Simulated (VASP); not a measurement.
# MoRh (Pmma) in VASP: single point with PBEsol+D3(BJ)

Aim: the single point of MoRh with PBEsol+D3(BJ).

All numbers are computed with VASP 6.6.1; they aren't measurements. Logs are shortened: lines on timing, memory, paths and dates and some standing lists are left out, and cuts for length are marked.

**1. The cell of the first run**

It takes space group Pmma (No. 51, orthorhombic). The conventional cell has a = 4.416 Å, b = 2.735 Å, c = 4.813 Å, α = 90.00°, β = 90.00°, γ = 90.00°. Mo (site symmetry mm2) has 8 Rh at 2.70 to 2.78 Å and 4 Mo at 2.73 to 2.75 Å within 3.6 Å. Within 3.6 Å of Rh (site symmetry mm2) lie 8 Mo at 2.70 to 2.78 Å and 4 Rh at 2.73 to 2.77 Å.

**2. Single point, PBEsol+D3(BJ)**

INCAR

```
SYSTEM = MoRh
ALGO = Normal
EDIFF = 1E-6
ENCUT = 520
GGA = PS
ISIF = 2
ISMEAR = -1
IVDW = 12
LASPH = .True.
LCHARG = .True.
LELF = .True.
LREAL = .False.
LVHAR = .True.
LWAVE = .False.
NBANDS = 37
NELM = 60
PREC = Accurate
SIGMA = 0.1
```

KPOINTS

```
k-points
0
Gamma
  6 9 6
  0 0 0
```

POSCAR

```
MoRh
1.0
    4.4157900000      0.0000000000      0.0000000000
    0.0000000000      2.7349100000      0.0000000000
    0.0000000000      0.0000000000      4.8131600000
Mo Rh
2 2
Direct
    0.7500000000      0.0000000000      0.1708700000
    0.2500000000      0.0000000000      0.8291300000
    0.7500000000      0.5000000000      0.6733800000
    0.2500000000      0.5000000000      0.3266200000
```

Potentials or basis: VASP PAW PBE potentials, release 64 (Mo_sv, Rh_pv).

Run with:

```
$ cat potpaw_PBE.64/Mo_sv/POTCAR potpaw_PBE.64/Rh_pv/POTCAR > POTCAR
$ mpirun -np 1 vasp_std > vasp.out
```

OUTCAR:

```text
SYSTEM = MoRh
   EDIFF = 1E-6
   ENCUT = 520
   GGA = PS
   ISIF = 2
   ISMEAR = -1
   IVDW = 12
   LASPH = .True.
   LREAL = .False.
   NELM = 60
   PREC = Accurate
 IVDW          = 12

 ion  position               nearest neighbor table
   1  0.750  0.000  0.171-   4 2.70   4 2.70   4 2.70   4 2.70   2 2.75   2 2.75   3 2.76   3 2.76
                             3 2.78   3 2.78
   2  0.250  0.000  0.829-   3 2.70   3 2.70   3 2.70   3 2.70   1 2.75   1 2.75   4 2.76   4 2.76
                             4 2.78   4 2.78
   3  0.750  0.500  0.673-   2 2.70   2 2.70   2 2.70   2 2.70   1 2.76   1 2.76   4 2.77   4 2.77
                             1 2.78   1 2.78
   4  0.250  0.500  0.327-   1 2.70   1 2.70   1 2.70   1 2.70   2 2.76   2 2.76   3 2.77   3 2.77
                             2 2.78   2 2.78

  LATTYP: Found a simple orthorhombic cell.
 ALAT       =     2.7349100000
 B/A-ratio  =     1.6146015774
 C/A-ratio  =     1.7598970350

  Lattice vectors:

 A1 = (   0.0000000000,  -2.7349100000,   0.0000000000)
 A2 = (   4.4157900000,   0.0000000000,   0.0000000000)
 A3 = (   0.0000000000,   0.0000000000,   4.8131600000)

Analysis of symmetry for initial positions (statically):
=====================================================================
 Subroutine PRICEL returns:
 Original cell was already a primitive cell.

 Routine SETGRP: Setting up the symmetry group for a
 simple orthorhombic supercell.

 Subroutine GETGRP returns: Found  8 space group operations
 (whereof  4 operations were pure point group operations)
 out of a pool of  8 trial point group operations.

The static configuration has the point symmetry C_2h.
 The point group associated with its full space group is D_2h.

Analysis of symmetry for dynamics (positions and initial velocities):
=====================================================================
 Subroutine PRICEL returns:
 Original cell was already a primitive cell.

 Routine SETGRP: Setting up the symmetry group for a
 simple orthorhombic supercell.

 Subroutine GETGRP returns: Found  8 space group operations
 (whereof  4 operations were pure point group operations)
 out of a pool of  8 trial point group operations.

The dynamic configuration has the point symmetry C_2h.
 The point group associated with its full space group is D_2h.

 Subroutine INISYM returns: Found  8 space group operations
 (whereof  4 operations are pure point group operations),
 and found     1 'primitive' translations

----------------------------------------------------------------------------------------

[... 97 lines left out ...]
   LREAL  =      F    real-space projection
   EDIFFG = 0.1E-04   stopping-criterion for IOM
   NSW    =      0    number of steps for IOM
   IBRION =     -1    ionic relax: 0-MD 1-quasi-New 2-CG
   NFREE  =      0    steps in history (QN), initial steepest desc. (CG)
   ISIF   =      2    stress and relaxation
   ISYM   =      2    0-nonsym 1-usesym 2-fastsym
   POTIM  = 0.5000    time-step for ionic-motion
   TEBEG  =    0.0;   TEEND  =   0.0 temperature during run
   PSTRESS=    0.0 pullay stress
   NELECT =      58.0000    total number of electrons
   NUPDOWN=      -1.0000    fix difference up-down
   EMIN   =  10.00;   EMAX   =-10.00  energy-range for DOS
   EFERMI =   0.00;   METHOD = LEGACY
   ISMEAR =    -1;   SIGMA  =   0.10  broadening in eV -4-tet -1-fermi 0-gaus
   EFERMI_NEDOS =   21; number of points for ismear=-14 and -15
   IALGO  =     38    algorithm
   IMIX   =      4    mixing-type and parameters
     AMIX     =   0.40;   BMIX     =  1.00
     AMIX_MAG =   1.60;   BMIX_MAG =  1.00
  volume/ion in A,a.u.               =      14.53        98.07
  Fermi-wavevector in a.u.,A,eV,Ry     =   1.635901  3.091404 36.411514  2.676171
  Thomas-Fermi vector in A             =   2.727296
   LORBIT       =      0    0 simple, 1 ext, 2 COOP (PROOUT), +10 PAW based schemes
   GGA     = PS    functional components
   LHFCALC =     F    Hartree Fock is set to
   AEXX    =    0.0000 exact exchange contribution
   IVDW    =    12    specifies the selected vdW correction
   LEPSILON=     F    determine dielectric tensor
   LRPA    =     F    only Hartree local field effects (RPA)
 non-spin polarized calculation
  energy-cutoff  :      520.00
  volume of cell :       58.13
 maximum number of plane-waves:      1586
 NGX is ok and might be reduce to    36
   NGX = 17   NGY = 11   NGZ = 17

 number of electron      58.0000005 magnetization

 Free energy of the ion-electron system (eV)
  ---------------------------------------------------
  ext. energy  EPLUGINS =         0.00000000
  ---------------------------------------------------
  free energy    TOTEN  =       -40.70865323 eV

  energy without entropy =      -40.58368736  energy(sigma->0) =      -40.64617030

 E-fermi :  12.0837     XC(G=0): -13.9113

 val. band max:       12.0778512361   @ k =   0.3333   0.2222   0.5000
 cond. band min:      12.0887722550   @ k =   0.1667   0.1111   0.5000
 fundamental gap:      0.0109210189
 Fermi energy:        12.0837407555

 k-point     1 :       0.0000    0.0000    0.0000
  band No.  band energies     occupation
      1     -48.7277      2.00000
      2     -48.6225      2.00000
      3     -34.5240      2.00000
      4     -34.4523      2.00000
      5     -34.3591      2.00000
      6     -34.3407      2.00000
[... 949 lines left out ...]
     36      14.9774      0.00000
     37      15.7642      0.00000

 [... further k-points ...]

------------------------ aborting loop because EDIFF is reached ----------------------------------------

 Edisp (eV)   -2.65477

 E8    (eV) :    -1.8206

  FORCE on cell =-STRESS in cart. coord.  units (eV):
  Direction    XX          YY          ZZ          XY          YZ          ZX
  --------------------------------------------------------------------------------------
  -------------------------------------------------------------------------------------
  Total      -4.76119    -4.32763    -4.43137     0.00000     0.00000     0.00000
  in kB    -131.23326  -119.28318  -122.14264     0.00000     0.00000     0.00000
  external pressure =     -124.22 kB  Pullay stress =        0.00 kB

 VOLUME and BASIS-vectors are now :
 -----------------------------------------------------------------------------
  energy-cutoff  :      520.00
  volume of cell :       58.13
      direct lattice vectors                 reciprocal lattice vectors
     4.415790000  0.000000000  0.000000000     0.226460045  0.000000000  0.000000000
     0.000000000  2.734910000  0.000000000     0.000000000  0.365642745  0.000000000
     0.000000000  0.000000000  4.813160000     0.000000000  0.000000000  0.207763714

 POSITION                                       TOTAL-FORCE (eV/Angst)
 -----------------------------------------------------------------------------------
      3.31184      0.00000      0.82242        -0.000000     -0.000000     -0.013060
      1.10395      0.00000      3.99074        -0.000000     -0.000000      0.013060
      3.31184      1.36746      3.24109        -0.000000     -0.000000      0.006645
      1.10395      1.36746      1.57207         0.000000      0.000000     -0.006645
 -----------------------------------------------------------------------------------
    total drift:                                0.000000     -0.000000     -0.000000

  FREE ENERGIE OF THE ION-ELECTRON SYSTEM (eV)
  ---------------------------------------------------
  free  energy   TOTEN  =       -43.3634191058 eV

  energy  without entropy=      -43.2384532379  energy(sigma->0) =      -43.30093617
```

OSZICAR:

```text
N       E                     dE             d eps       ncg     rms          rms(c)
DAV:   1     0.735082111745E+03    0.73508E+03   -0.36325E+04  5928   0.175E+03
DAV:   2    -0.172936424673E+02   -0.75238E+03   -0.73431E+03  6366   0.556E+02
DAV:   3    -0.432526944441E+02   -0.25959E+02   -0.25142E+02  6706   0.108E+02
DAV:   4    -0.436010342182E+02   -0.34834E+00   -0.34647E+00  6526   0.117E+01
DAV:   5    -0.436051955610E+02   -0.41613E-02   -0.41607E-02  6516   0.129E+00    0.270E+01
DAV:   6    -0.410424438629E+02    0.25628E+01   -0.77298E+00  6133   0.193E+01    0.735E+00
DAV:   7    -0.412266304592E+02   -0.18419E+00   -0.34193E+00  6418   0.107E+01    0.602E+00
DAV:   8    -0.407206521901E+02    0.50598E+00   -0.16210E+00  6375   0.814E+00    0.135E+00
DAV:   9    -0.407092447934E+02    0.11407E-01   -0.47671E-02  6524   0.169E+00    0.344E-01
DAV:  10    -0.407086318121E+02    0.61298E-03   -0.27946E-03  6394   0.346E-01    0.482E-02
DAV:  11    -0.407086498764E+02   -0.18064E-04   -0.54761E-05  6647   0.486E-02    0.192E-02
DAV:  12    -0.407086535515E+02   -0.36750E-05   -0.52499E-06  6365   0.186E-02    0.390E-03
DAV:  13    -0.407086532328E+02    0.31865E-06   -0.27790E-07  3230   0.442E-03
   1 F= -.43363419E+02 E0= -.43300936E+02  d E =-.124966E+00
```

stdout:

```text
POSCAR found type information on POSCAR MoRh
 POSCAR found :  2 types and       4 ions
 scaLAPACK will be used
 -----------------------------------------------------------------------------
|                                                                             |
|                                                                             |
|     You enforced a specific xc type in the INCAR file but a different       |
|     I HOPE YOU KNOW WHAT YOU ARE DOING!                                     |
|                                                                             |
 -----------------------------------------------------------------------------

 LDA part: xc-table for (Slater+PW92), standard interpolation
 POSCAR, INCAR and KPOINTS ok, starting setup
 FFT: planning ... GRIDC
 FFT: planning ... GRID_SOFT
 FFT: planning ... GRID
 WAVECAR not read
 entering main loop
```

Wall time 2.5 min (1 thread of Intel Xeon 8259CL, shared host); peak memory 0.28 GiB.

Results:

- Free energy: -43.3634 eV
- Pressure: -12.4 GPa
- Largest force: 0.013 eV/Å
- Band gap on the k mesh: zero (bands 29 and 30 overlap by 2.33 eV)
- Dispersion energy per atom: -0.664 eV

Forces on the atoms (eV/Å):
```
Mo   0.000  0.000 -0.013
Mo   0.000  0.000  0.013
Rh   0.000  0.000  0.007
Rh   0.000  0.000 -0.007
```

Caveat: the cell stands under tension; the PAW data sets were made with another functional, which shifts forces and pressure a little.
